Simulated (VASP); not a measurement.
# CaHg (Pm-3m) in VASP: a series of runs

The runs below take CaHg through single point, relaxation of cell and atoms, with PBEsol.

Program: VASP 6.6.1. These are calculated values, not measurements. Logs are shortened: lines on timing, memory, paths and dates and some standing lists are left out, and cuts for length are marked.

**1. The cell of the first run**

The structure is cubic, space group Pm-3m (No. 221). Conventional cell: a = 3.719 Å, b = 3.719 Å, c = 3.719 Å, α = 90.00°, β = 90.00°, γ = 90.00°. Within 4.2 Å of Ca (site symmetry m-3m) lie 8 Hg at 3.22 Å and 6 Ca at 3.72 Å. Within 4.2 Å of Hg (site symmetry m-3m) lie 8 Ca at 3.22 Å and 6 Hg at 3.72 Å.

**2. Single point, PBEsol**

The input, INCAR:

```
PREC     = Accurate       # precision mode
ENCUT    = 520            # plane-wave cutoff, eV
EDIFF    = 1E-6           # SCF threshold, eV
ISMEAR   = -1             # smearing method
SIGMA    = 0.05           # smearing width, eV
LREAL    = F              # projectors in reciprocal space
LASPH    = T              # aspherical terms in the spheres
NELM     = 60             # most SCF steps
ALGO     = Normal         # electronic algorithm
ISIF     = 2              # what is computed and relaxed
LWAVE    = F              # write WAVECAR
LCHARG   = F              # write CHGCAR
GGA      = PS             # functional
NBANDS   = 18             # bands
```

The input, KPOINTS:

```
regular mesh
0
Gamma
  12 12 12
```

The input, POSCAR:

```
CaHg
1.0
    3.7187062518      0.0000000000      0.0000000000
    0.0000000000      3.7187062518      0.0000000000
    0.0000000000      0.0000000000      3.7187062518
Ca Hg
1 1
Direct
    0.0000000000      0.0000000000      0.0000000000
    0.5000000000      0.5000000000      0.5000000000
```

Potentials or basis: VASP PAW PBE potentials, release 64 (Ca_sv, Hg).

The run is started by

```bash
cat potpaw_PBE.64/Ca_sv/POTCAR potpaw_PBE.64/Hg/POTCAR > POTCAR
mpirun -np 1 vasp_std > vasp.out
```

OUTCAR:

```text
PREC = Accurate
   ENCUT = 520
   EDIFF = 1E-6
   ISMEAR = -1
   LREAL = F
   LASPH = T
   NELM = 60
   ISIF = 2
   GGA = PS

 ion  position               nearest neighbor table
   1  0.000  0.000  0.000-   2 3.22   2 3.22   2 3.22   2 3.22   2 3.22   2 3.22   2 3.22   2 3.22

   2  0.500  0.500  0.500-   1 3.22   1 3.22   1 3.22   1 3.22   1 3.22   1 3.22   1 3.22   1 3.22

  LATTYP: Found a simple cubic cell.
 ALAT       =     3.7187062518

  Lattice vectors:

 A1 = (   3.7187062518,   0.0000000000,   0.0000000000)
 A2 = (   0.0000000000,   3.7187062518,   0.0000000000)
 A3 = (   0.0000000000,   0.0000000000,   3.7187062518)

Analysis of symmetry for initial positions (statically):
=====================================================================
 Subroutine PRICEL returns:
 Original cell was already a primitive cell.

 Routine SETGRP: Setting up the symmetry group for a
 simple cubic supercell.

 Subroutine GETGRP returns: Found 48 space group operations
 (whereof 48 operations were pure point group operations)
 out of a pool of 48 trial point group operations.

The static configuration has the point symmetry O_h .

Analysis of symmetry for dynamics (positions and initial velocities):
=====================================================================
 Subroutine PRICEL returns:
 Original cell was already a primitive cell.

 Routine SETGRP: Setting up the symmetry group for a
 simple cubic supercell.

 Subroutine GETGRP returns: Found 48 space group operations
 (whereof 48 operations were pure point group operations)
 out of a pool of 48 trial point group operations.

The dynamic configuration has the point symmetry O_h .

 Subroutine INISYM returns: Found 48 space group operations
 (whereof 48 operations are pure point group operations),
 and found     1 'primitive' translations

----------------------------------------------------------------------------------------

                                     Primitive cell

  volume of cell :      51.4252

  direct lattice vectors                    reciprocal lattice vectors
     3.718706252  0.000000000  0.000000000     0.268910727  0.000000000  0.000000000
     0.000000000  3.718706252  0.000000000     0.000000000  0.268910727  0.000000000
     0.000000000  0.000000000  3.718706252     0.000000000  0.000000000  0.268910727

  length of vectors
     3.718706252  3.718706252  3.718706252     0.268910727  0.268910727  0.268910727

  position of ions in fractional coordinates (direct lattice)
     0.000000000  0.000000000  0.000000000
     0.500000000  0.500000000  0.500000000

  ion indices of the primitive-cell ions
   primitive index   ion index
                 1           1
                 2           2

----------------------------------------------------------------------------------------

 KPOINTS: regular mesh

Automatic generation of k-mesh.
 Grid dimensions read from file:
 generate k-points for:   12   12   12

 Generating k-lattice:

  Cartesian coordinates                     Fractional coordinates (reciprocal lattice)
     0.022409227  0.000000000  0.000000000     0.083333333  0.000000000  0.000000000
     0.000000000  0.022409227  0.000000000     0.000000000  0.083333333  0.000000000
     0.000000000  0.000000000  0.022409227     0.000000000  0.000000000  0.083333333

  Length of vectors
     0.022409227  0.022409227  0.022409227

  Shift w.r.t. Gamma in fractional coordinates (k-lattice)
     0.000000000  0.000000000  0.000000000

 Subroutine IBZKPT returns following result:
 ===========================================

 Found     84 irreducible k-points:

 Following reciprocal coordinates:
            Coordinates               Weight
  0.000000  0.000000  0.000000      1.000000
  0.083333  0.000000  0.000000      6.000000
  0.166667  0.000000  0.000000      6.000000
  0.250000  0.000000  0.000000      6.000000
  0.333333  0.000000  0.000000      6.000000
  0.416667  0.000000  0.000000      6.000000
[... 16 lines left out ...]
  0.333333  0.333333  0.000000     12.000000
  0.416667  0.333333  0.000000     24.000000
 [... further k-points ...]
   k-points           NKPTS =     84   k-points in BZ     NKDIM =     84   number of bands    NBANDS=     18
   number of dos      NEDOS =    301   number of ions     NIONS =      2
   total plane-waves  NPLWV =  21952
   dimension x,y,z NGX =    28 NGY =   28 NGZ =   28
   dimension x,y,z NGXF=    56 NGYF=   56 NGZF=   56
   ions per type =               1   1
   NGX,Y,Z   is equivalent  to a cutoff of  12.52, 12.52, 12.52 a.u.
   NGXF,Y,Z  is equivalent  to a cutoff of  25.03, 25.03, 25.03 a.u.
 SYSTEM =  unknown system
   PREC   = accura    normal or accurate (medium, high low for compatibility)
   ISTART =      0    job   : 0-new  1-cont  2-samecut
   ICHARG =      2    charge: 1-file 2-atom 10-const
   ISPIN  =      1    spin polarized calculation?
   LNONCOLLINEAR =      F non collinear calculations
   LSORBIT =      F    spin-orbit coupling
   LASPH  =      T    aspherical Exc in radial PAW
   ENCUT  =  520.0 eV  38.22 Ry    6.18 a.u.   6.91  6.91  6.91*2*pi/ulx,y,z
   NELM   =     60;   NELMIN=  2; NELMDL= -5     # of ELM steps
   EDIFF  = 0.1E-05   stopping-criterion for ELM
   LREAL  =      F    real-space projection
   EDIFFG = 0.1E-04   stopping-criterion for IOM
   NSW    =      0    number of steps for IOM
   IBRION =     -1    ionic relax: 0-MD 1-quasi-New 2-CG
   NFREE  =      0    steps in history (QN), initial steepest desc. (CG)
   ISIF   =      2    stress and relaxation
   ISYM   =      2    0-nonsym 1-usesym 2-fastsym
   POTIM  = 0.5000    time-step for ionic-motion
   TEBEG  =    0.0;   TEEND  =   0.0 temperature during run
   PSTRESS=    0.0 pullay stress
   NELECT =      22.0000    total number of electrons
   NUPDOWN=      -1.0000    fix difference up-down
   EMIN   =  10.00;   EMAX   =-10.00  energy-range for DOS
   EFERMI =   0.00;   METHOD = LEGACY
   ISMEAR =    -1;   SIGMA  =   0.05  broadening in eV -4-tet -1-fermi 0-gaus
   EFERMI_NEDOS =   21; number of points for ismear=-14 and -15
   IALGO  =     38    algorithm
   IMIX   =      4    mixing-type and parameters
     AMIX     =   0.40;   BMIX     =  1.00
     AMIX_MAG =   1.60;   BMIX_MAG =  1.00
  volume/ion in A,a.u.               =      25.71       173.52
  Fermi-wavevector in a.u.,A,eV,Ry     =   1.233551  2.331074 20.703286  1.521649
  Thomas-Fermi vector in A             =   2.368277
   LORBIT       =      0    0 simple, 1 ext, 2 COOP (PROOUT), +10 PAW based schemes
   GGA     = PS    functional components
   LHFCALC =     F    Hartree Fock is set to
   AEXX    =    0.0000 exact exchange contribution
   IVDW    =     0    specifies the selected vdW correction
   LEPSILON=     F    determine dielectric tensor
   LRPA    =     F    only Hartree local field effects (RPA)
 non-spin polarized calculation
  energy-cutoff  :      520.00
  volume of cell :       51.43
 maximum number of plane-waves:      1409
 NGX is ok and might be reduce to    28
   NGX = 13   NGY = 13   NGZ = 13

 number of electron      21.9999997 magnetization

 Free energy of the ion-electron system (eV)
  ---------------------------------------------------
  ext. energy  EPLUGINS =         0.00000000
  ---------------------------------------------------
  free energy    TOTEN  =        -3.94020970 eV

  energy without entropy =       -3.92995392  energy(sigma->0) =       -3.93508181

 E-fermi :   3.3298     XC(G=0): -10.0681

 val. band max:        3.3198053366   @ k =   0.3333   0.3333   0.3333
 cond. band min:       3.3495697690   @ k =   0.3333   0.3333   0.2500
 fundamental gap:      0.0297644324
 Fermi energy:         3.3298407910

 k-point     1 :       0.0000    0.0000    0.0000
  band No.  band energies     occupation
      1     -37.7424      2.00000
      2     -18.7911      2.00000
      3     -18.7911      2.00000
      4     -18.7911      2.00000
      5      -4.2384      2.00000
      6      -4.2384      2.00000
[... 10 lines left out ...]
     17       7.8712      0.00000
     18       7.8712      0.00000

 k-point     2 :       0.0833    0.0000    0.0000
  band No.  band energies     occupation
      1     -37.7417      2.00000
      2     -18.8014      2.00000
      3     -18.7904      2.00000
      4     -18.7904      2.00000
      5      -4.2318      2.00000
      6      -4.2143      2.00000
[... 10 lines left out ...]
     17       8.6012      0.00000
     18       8.6012      0.00000

 k-point     3 :       0.1667    0.0000    0.0000
  band No.  band energies     occupation
      1     -37.7398      2.00000
      2     -18.8294      2.00000
      3     -18.7885      2.00000
      4     -18.7885      2.00000
      5      -4.2137      2.00000
      6      -4.1604      2.00000
[... 10 lines left out ...]
     17       9.4271      0.00000
     18       9.4271      0.00000

 k-point     4 :       0.2500    0.0000    0.0000
  band No.  band energies     occupation
      1     -37.7372      2.00000
      2     -18.8675      2.00000
      3     -18.7860      2.00000
      4     -18.7860      2.00000
      5      -4.1888      2.00000
      6      -4.0899      2.00000
[... 10 lines left out ...]
     17      10.3409      0.00000
     18      10.3409      0.00000

 k-point     5 :       0.3333    0.0000    0.0000
  band No.  band energies     occupation
      1     -37.7347      2.00000
      2     -18.9051      2.00000
      3     -18.7835      2.00000
      4     -18.7835      2.00000
      5      -4.1636      2.00000
      6      -4.0201      2.00000
[... 10 lines left out ...]
     17      11.3367      0.00000
     18      11.3367      0.00000

 k-point     6 :       0.4167    0.0000    0.0000
  band No.  band energies     occupation
      1     -37.7328      2.00000
      2     -18.9325      2.00000
      3     -18.7817      2.00000
      4     -18.7817      2.00000
      5      -4.1449      2.00000
      6      -3.9692      2.00000
[... 307 lines left out ...]
 k-point    21 :       0.4167    0.2500    0.0000
  band No.  band energies     occupation
      1     -37.7280      2.00000
      2     -18.9191      2.00000
      3     -18.8493      2.00000
      4     -18.7741      2.00000
      5      -4.0950      2.00000
      6      -4.0467      2.00000
[... 10 lines left out ...]
     17       9.3421      0.00000
     18      11.1957      0.00000

 k-point    22 :       0.5000    0.2500    0.0000
  band No.  band energies     occupation
      1     -37.7273      2.00000
      2     -18.9284      2.00000
      3     -18.8481      2.00000
      4     -18.7732      2.00000
      5      -4.0903      2.00000
      6      -4.0614      2.00000
[... 10 lines left out ...]
     17       9.5790      0.00000
     18      10.7915      0.00000

 k-point    23 :       0.3333    0.3333    0.0000
  band No.  band energies     occupation
      1     -37.7274      2.00000
      2     -18.8907      2.00000
      3     -18.8839      2.00000
      4     -18.7729      2.00000
      5      -4.1023      2.00000
      6      -4.0793      2.00000
[... 10 lines left out ...]
     17       8.8457      0.00000
     18      11.1122      0.00000

 k-point    24 :       0.4167    0.3333    0.0000
  band No.  band energies     occupation
      1     -37.7256      2.00000
      2     -18.9124      2.00000
      3     -18.8828      2.00000
      4     -18.7703      2.00000
      5      -4.1377      2.00000
      6      -4.0916      2.00000
[... 10 lines left out ...]
     17       8.9977      0.00000
     18      10.4476      0.00000

 [... further k-points ...]
[... 5 lines left out ...]
  --------------------------------------------------------------------------------------
  -------------------------------------------------------------------------------------
  Total        0.0222083      0.0222083      0.0222083     -0.0000000      0.0000000     -0.0000000
  in kB        0.6919107      0.6919107      0.6919107     -0.0000000      0.0000000     -0.0000000
  external PRESSURE =       0.6919107 kB  Pullay stress =       0.0000000 kB

 VOLUME and BASIS-vectors are now :
 -----------------------------------------------------------------------------
  energy-cutoff  :      520.00
  volume of cell :       51.43
      direct lattice vectors                 reciprocal lattice vectors
     3.718706252  0.000000000  0.000000000     0.268910727  0.000000000  0.000000000
     0.000000000  3.718706252  0.000000000     0.000000000  0.268910727  0.000000000
     0.000000000  0.000000000  3.718706252     0.000000000  0.000000000  0.268910727

 POSITION                                       TOTAL-FORCE (eV/Angst)
 -----------------------------------------------------------------------------------
      0.00000      0.00000      0.00000         0.000000      0.000000      0.000000
      1.85935      1.85935      1.85935         0.000000      0.000000      0.000000
 -----------------------------------------------------------------------------------
    total drift:                                0.000000      0.000000      0.000000

  FREE ENERGIE OF THE ION-ELECTRON SYSTEM (eV)
  ---------------------------------------------------
  free  energy   TOTEN  =        -3.9402096956 eV

  energy  without entropy=       -3.9299539212  energy(sigma->0) =       -3.93508181
```

Run time: 40 s. Hardware: 1 thread of Intel Xeon Platinum 8259CL at 2.50GHz (Skylake/Cascade Lake), shared host; peak memory 0.22 GiB.

Results:

- Free energy: -3.9402 eV
- Pressure: 0.1 GPa
- Band gap on the k mesh: zero (band 11 reaches 5.10 eV, above the bottom of band 12 at 2.53 eV)

Caveat: the PAW data sets were made with another functional, which shifts forces and pressure a little; spin-orbit coupling is left out, which moves the levels of the heavy elements.

(Continued in part 2 of 2.)
